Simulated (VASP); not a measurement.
# Si (I4_1/amd) in VASP: a series of runs, part 2 of 3

VASP 6.6.1. The steps go on from the part before.

### Step 4. Single point, r2SCAN

This run uses another cell than the first one, of 15.85 Å³/atom, 1.039 times its volume.

POSCAR

```
Si
1.0
   -2.4178816084      2.4178816084      1.3553360359
    2.4178816084     -2.4178816084      1.3553360359
    2.4178816084      2.4178816084     -1.3553360359
Si
2
Direct
    0.5000000000      0.5000000000      0.0000000000
    0.2500000000      0.7500000000      0.5000000000
```

INCAR.step1

```
PREC     = Accurate       # precision mode
ENCUT    = 520            # plane-wave cutoff, eV
ISMEAR   = -1             # smearing method
SIGMA    = 0.05           # smearing width, eV
LREAL    = False          # projectors in reciprocal space
LASPH    = True           # aspherical terms in the spheres
NELM     = 80             # most SCF steps
NBANDS   = 11             # bands
GGA      = PE             # functional
ALGO     = Normal         # electronic algorithm
EDIFF    = 1E-4           # SCF threshold, eV
LWAVE    = True           # write WAVECAR
LCHARG   = False          # write CHGCAR
```

INCAR.step2

```
PREC     = Accurate       # precision mode
ENCUT    = 520            # plane-wave cutoff, eV
EDIFF    = 1E-7           # SCF threshold, eV
ISMEAR   = -1             # smearing method
SIGMA    = 0.05           # smearing width, eV
LREAL    = False          # projectors in reciprocal space
LASPH    = True           # aspherical terms in the spheres
NELM     = 80             # most SCF steps
ALGO     = Normal         # electronic algorithm
ISIF     = 2              # what is computed and relaxed
LWAVE    = False          # write WAVECAR
LCHARG   = False          # write CHGCAR
METAGGA  = R2SCAN         # meta-GGA
LMIXTAU  = True         
NBANDS   = 11             # bands
ISTART   = 1
```

KPOINTS

```
Automatic mesh
0
Gamma
  11 11 11
```

Potentials or basis: VASP PAW PBE potentials, release 64 (Si).

The run is started by

```
> cat potpaw_PBE.64/Si/POTCAR > POTCAR
> cp INCAR.step1 INCAR
> mpirun -np 1 vasp_std > vasp.out
> cp INCAR.step2 INCAR
> mpirun -np 1 vasp_std > vasp.out
```

OUTCAR:

```text
PREC = Accurate
   ENCUT = 520
   EDIFF = 1E-7
   ISMEAR = -1
   LREAL = False
   LASPH = True
   NELM = 80
   ISIF = 2
   METAGGA = R2SCAN
   ISTART = 1

 ion  position               nearest neighbor table
   1  0.500  0.500  0.000-   2 2.51   2 2.51   2 2.51   2 2.51
   2  0.250  0.750  0.500-   1 2.51   1 2.51   1 2.51   1 2.51

  LATTYP: Found a body centered tetragonal cell.
 ALAT       =     4.8357632168
 C/A-ratio  =     0.5605468982

  Lattice vectors:

 A1 = (  -2.4178816084,   2.4178816084,   1.3553360359)
 A2 = (   2.4178816084,  -2.4178816084,   1.3553360359)
 A3 = (   2.4178816084,   2.4178816084,  -1.3553360359)

Analysis of symmetry for initial positions (statically):
=====================================================================
 Subroutine PRICEL returns:
 Original cell was already a primitive cell.

 Routine SETGRP: Setting up the symmetry group for a
 body centered tetragonal supercell.

 Subroutine GETGRP returns: Found 16 space group operations
 (whereof  8 operations were pure point group operations)
 out of a pool of 16 trial point group operations.

The static configuration has the point symmetry D_2d.
 The point group associated with its full space group is D_4h.

Analysis of symmetry for dynamics (positions and initial velocities):
=====================================================================
 Subroutine PRICEL returns:
 Original cell was already a primitive cell.

 Routine SETGRP: Setting up the symmetry group for a
 body centered tetragonal supercell.

 Subroutine GETGRP returns: Found 16 space group operations
 (whereof  8 operations were pure point group operations)
 out of a pool of 16 trial point group operations.

The dynamic configuration has the point symmetry D_2d.
 The point group associated with its full space group is D_4h.

 Subroutine INISYM returns: Found 16 space group operations
 (whereof  8 operations are pure point group operations),
 and found     1 'primitive' translations

----------------------------------------------------------------------------------------

                                     Primitive cell

  volume of cell :      31.6940

  direct lattice vectors                    reciprocal lattice vectors
    -2.417881608  2.417881608  1.355336036     0.000000000  0.206792590  0.368912201
     2.417881608 -2.417881608  1.355336036     0.206792590  0.000000000  0.368912201
     2.417881608  2.417881608 -1.355336036     0.206792590  0.206792590  0.000000000

  length of vectors
     3.678211347  3.678211347  3.678211347     0.422917707  0.422917707  0.292448885

  position of ions in fractional coordinates (direct lattice)
     0.500000000  0.500000000  0.000000000
     0.250000000  0.750000000  0.500000000

  ion indices of the primitive-cell ions
   primitive index   ion index
                 1           1
                 2           2

----------------------------------------------------------------------------------------

 KPOINTS: Automatic mesh

Automatic generation of k-mesh.
 Grid dimensions read from file:
 generate k-points for:   11   11   11

 Generating k-lattice:

  Cartesian coordinates                     Fractional coordinates (reciprocal lattice)
     0.000000000  0.018799326  0.033537473     0.090909091  0.000000000 -0.000000000
     0.018799326  0.000000000  0.033537473     0.000000000  0.090909091 -0.000000000
     0.018799326  0.018799326  0.000000000     0.000000000  0.000000000  0.090909091

  Length of vectors
     0.038447064  0.038447064  0.026586262

  Shift w.r.t. Gamma in fractional coordinates (k-lattice)
     0.000000000  0.000000000  0.000000000

 Subroutine IBZKPT returns following result:
 ===========================================

 Found    126 irreducible k-points:

 Following reciprocal coordinates:
            Coordinates               Weight
  0.000000  0.000000  0.000000      1.000000
  0.090909 -0.000000  0.000000      8.000000
  0.181818 -0.000000  0.000000      8.000000
  0.272727  0.000000 -0.000000      8.000000
  0.363636  0.000000 -0.000000      8.000000
  0.454545 -0.000000  0.000000      8.000000
[... 16 lines left out ...]
 -0.272727  0.181818  0.000000     16.000000
 -0.181818  0.181818  0.000000      4.000000
 [... further k-points ...]
   k-points           NKPTS =    126   k-points in BZ     NKDIM =    126   number of bands    NBANDS=     11
   number of dos      NEDOS =    301   number of ions     NIONS =      2
   total plane-waves  NPLWV =  21952
   dimension x,y,z NGX =    28 NGY =   28 NGZ =   28
   dimension x,y,z NGXF=    56 NGYF=   56 NGZF=   56
   ions per type =               2
   NGX,Y,Z   is equivalent  to a cutoff of  12.66, 12.66, 12.66 a.u.
   NGXF,Y,Z  is equivalent  to a cutoff of  25.31, 25.31, 25.31 a.u.
 SYSTEM =  unknown system
   PREC   = accura    normal or accurate (medium, high low for compatibility)
   ISTART =      1    job   : 0-new  1-cont  2-samecut
   ICHARG =      0    charge: 1-file 2-atom 10-const
   ISPIN  =      1    spin polarized calculation?
   LNONCOLLINEAR =      F non collinear calculations
   LSORBIT =      F    spin-orbit coupling
   LASPH  =      T    aspherical Exc in radial PAW
   ENCUT  =  520.0 eV  38.22 Ry    6.18 a.u.   6.84  6.84  6.84*2*pi/ulx,y,z
   NELM   =     80;   NELMIN=  2; NELMDL=  0     # of ELM steps
   EDIFF  = 0.1E-06   stopping-criterion for ELM
   LREAL  =      F    real-space projection
   EDIFFG = 0.1E-05   stopping-criterion for IOM
   NSW    =      0    number of steps for IOM
   IBRION =     -1    ionic relax: 0-MD 1-quasi-New 2-CG
   NFREE  =      0    steps in history (QN), initial steepest desc. (CG)
   ISIF   =      2    stress and relaxation
   ISYM   =      2    0-nonsym 1-usesym 2-fastsym
   POTIM  = 0.5000    time-step for ionic-motion
   TEBEG  =    0.0;   TEEND  =   0.0 temperature during run
   PSTRESS=    0.0 pullay stress
   NELECT =       8.0000    total number of electrons
   NUPDOWN=      -1.0000    fix difference up-down
   EMIN   =  10.00;   EMAX   =-10.00  energy-range for DOS
   EFERMI =   0.00;   METHOD = LEGACY
   ISMEAR =    -1;   SIGMA  =   0.05  broadening in eV -4-tet -1-fermi 0-gaus
   EFERMI_NEDOS =   21; number of points for ismear=-14 and -15
   IALGO  =     38    algorithm
   IMIX   =      4    mixing-type and parameters
     AMIX     =   0.40;   BMIX     =  1.00
     AMIX_MAG =   1.60;   BMIX_MAG =  1.00
  volume/ion in A,a.u.               =      15.85       106.94
  Fermi-wavevector in a.u.,A,eV,Ry     =   1.034616  1.955141 14.564085  1.070430
  Thomas-Fermi vector in A             =   2.168920
   LORBIT       =      0    0 simple, 1 ext, 2 COOP (PROOUT), +10 PAW based schemes
   METAGGA = R2SCAN    functional components
   LHFCALC =     F    Hartree Fock is set to
   AEXX    =    0.0000 exact exchange contribution
   IVDW    =     0    specifies the selected vdW correction
   LEPSILON=     F    determine dielectric tensor
   LRPA    =     F    only Hartree local field effects (RPA)
 non-spin polarized calculation
  energy-cutoff  :      520.00
  volume of cell :       31.69
 maximum number of plane-waves:       866
   NGX = 13   NGY = 13   NGZ = 13

 number of electron       7.9999999 magnetization

 Free energy of the ion-electron system (eV)
  ---------------------------------------------------
  ext. energy  EPLUGINS =         0.00000000
  ---------------------------------------------------
  free energy    TOTEN  =       -16.65727453 eV

  energy without entropy =      -16.65051600  energy(sigma->0) =      -16.65389527

 E-fermi :   8.6876     XC(G=0): -11.3197

 val. band max:        8.6738832780   @ k =   0.2727   0.0909  -0.0000
 cond. band min:       8.7446420306   @ k =   0.3636   0.2727   0.0000
 fundamental gap:      0.0707587526
 Fermi energy:         8.6875568294

 k-point     1 :       0.0000    0.0000    0.0000
  band No.  band energies     occupation
      1      -5.4644      2.00000
      2       6.1289      2.00000
      3       6.1289      2.00000
      4       6.7565      2.00000
      5      10.7927      0.00000
      6      16.3486      0.00000
      7      17.8513      0.00000
      8      17.8513      0.00000
      9      17.8532      0.00000
     10      19.3390      0.00000
     11      19.7203      0.00000
[... 309 lines left out ...]
 k-point    24 :      -0.1818    0.1818    0.0000
  band No.  band energies     occupation
      1      -5.0361      2.00000
      2       2.8995      2.00000
      3       6.5189      2.00000
      4       8.6721      1.15305
      5      13.1690      0.00000
      6      13.7320      0.00000
      7      16.0757      0.00000
      8      17.4877      0.00000
      9      18.1395      0.00000
     10      19.1126      0.00000
     11      20.6258      0.00000

 [... further k-points ...]
[... 5 lines left out ...]
  --------------------------------------------------------------------------------------
  -------------------------------------------------------------------------------------
  Total       -0.7873393     -0.7873393     -0.7479879      0.0000000      0.0000000      0.0000000
  in kB      -39.8011355    -39.8011355    -37.8118645      0.0000000      0.0000000      0.0000000
  external PRESSURE =     -39.1380452 kB  Pullay stress =       0.0000000 kB

 VOLUME and BASIS-vectors are now :
 -----------------------------------------------------------------------------
  energy-cutoff  :      520.00
  volume of cell :       31.69
      direct lattice vectors                 reciprocal lattice vectors
    -2.417881608  2.417881608  1.355336036     0.000000000  0.206792590  0.368912201
     2.417881608 -2.417881608  1.355336036     0.206792590  0.000000000  0.368912201
     2.417881608  2.417881608 -1.355336036     0.206792590  0.206792590  0.000000000

 POSITION                                       TOTAL-FORCE (eV/Angst)
 -----------------------------------------------------------------------------------
      0.00000      0.00000      1.35534         0.000000     -0.000000      0.000000
      2.41788      0.00000      0.67767        -0.000000      0.000000     -0.000000
 -----------------------------------------------------------------------------------
    total drift:                                0.000000      0.000000      0.000000

  FREE ENERGIE OF THE ION-ELECTRON SYSTEM (eV)
  ---------------------------------------------------
  free  energy   TOTEN  =       -16.6572745315 eV

  energy  without entropy=      -16.6505160004  energy(sigma->0) =      -16.65389527
```

Wall time 1.7 min (1 thread of Intel Xeon Platinum 8488C (Sapphire Rapids), shared host); peak memory 0.17 GiB.

What came out:

| Item | Value |
| --- | --- |
| Free energy | -16.6573 eV |
| Pressure | -3.9 GPa |
| Band gap on the k mesh | none (metal or under the smearing width) |

Levels at points of the mesh, in eV from the Fermi level:
```
           k point  band 2  band 3  band 4  band 5  band 6  band 7
(0.00, 0.00, 0.00)   -2.56   -2.56   -1.93    2.11    7.66    9.16
```

Caveat: the PAW data sets were made with another functional, which shifts forces and pressure a little.

### Step 5. Single point, RPBE+D3(BJ)

This run uses another cell than the first one, of 12.82 Å³/atom, 0.841 times its volume.

INCAR

```
SYSTEM = Si
PREC     = Accurate       ! precision mode
ENCUT    = 520            ! plane-wave cutoff, eV
EDIFF    = 1E-7           ! SCF threshold, eV
ISMEAR   = -1             ! smearing method
SIGMA    = 0.05           ! smearing width, eV
LREAL    = .FALSE.        ! projectors in reciprocal space
LASPH    = .TRUE.         ! aspherical terms in the spheres
NELM     = 80             ! most SCF steps
ALGO     = Normal         ! electronic algorithm
ISIF     = 2              ! what is computed and relaxed
LWAVE    = .FALSE.        ! write WAVECAR
LCHARG   = .TRUE.         ! write CHGCAR
GGA      = RP             ! functional
IVDW     = 12             ! dispersion correction
LELF     = .TRUE.         ! ELF
LVHAR    = .TRUE.       
NBANDS   = 11             ! bands
```

KPOINTS

```
regular mesh
0
G
  11 11 11
  0 0 0
```

POSCAR

```
Si
1.0
   -2.2871642447      2.2871642447      1.2254611325
    2.2871642447     -2.2871642447      1.2254611325
    2.2871642447      2.2871642447     -1.2254611325
Si
2
Direct
    0.5000000000      0.5000000000      0.0000000000
    0.2500000000      0.7500000000      0.5000000000
```

The run is started by

```
> cat potpaw_PBE.64/Si/POTCAR > POTCAR
> mpirun -np 1 vasp_std > vasp.out
```

Wall time 54 s (1 thread of Intel Xeon 8259CL, shared host); peak memory 0.17 GiB.

Results (log left out):

| Quantity | Value |
| --- | --- |
| Free energy | -13.6097 eV |
| Pressure | -0.7 GPa |
| Band gap on the k mesh | none (metal or under the smearing width) |
| Dispersion energy per atom | -2.179 eV |

Levels at points of the mesh, in eV from the Fermi level:
| k point | band 1 | band 2 | band 3 | band 4 | band 5 | band 6 | band 7 | band 8 |
| --- | --- | --- | --- | --- | --- | --- | --- | --- |
| (0.00, 0.00, 0.00) | -15.36 | -3.08 | -3.08 | -1.89 | 0.62 | 7.96 | 10.17 | 10.17 |

Caveat: the PAW data sets were made with another functional, which shifts forces and pressure a little; pairwise dispersion overbinds metals, which lowers pressure and volume.

(Continued in part 3 of 3.)
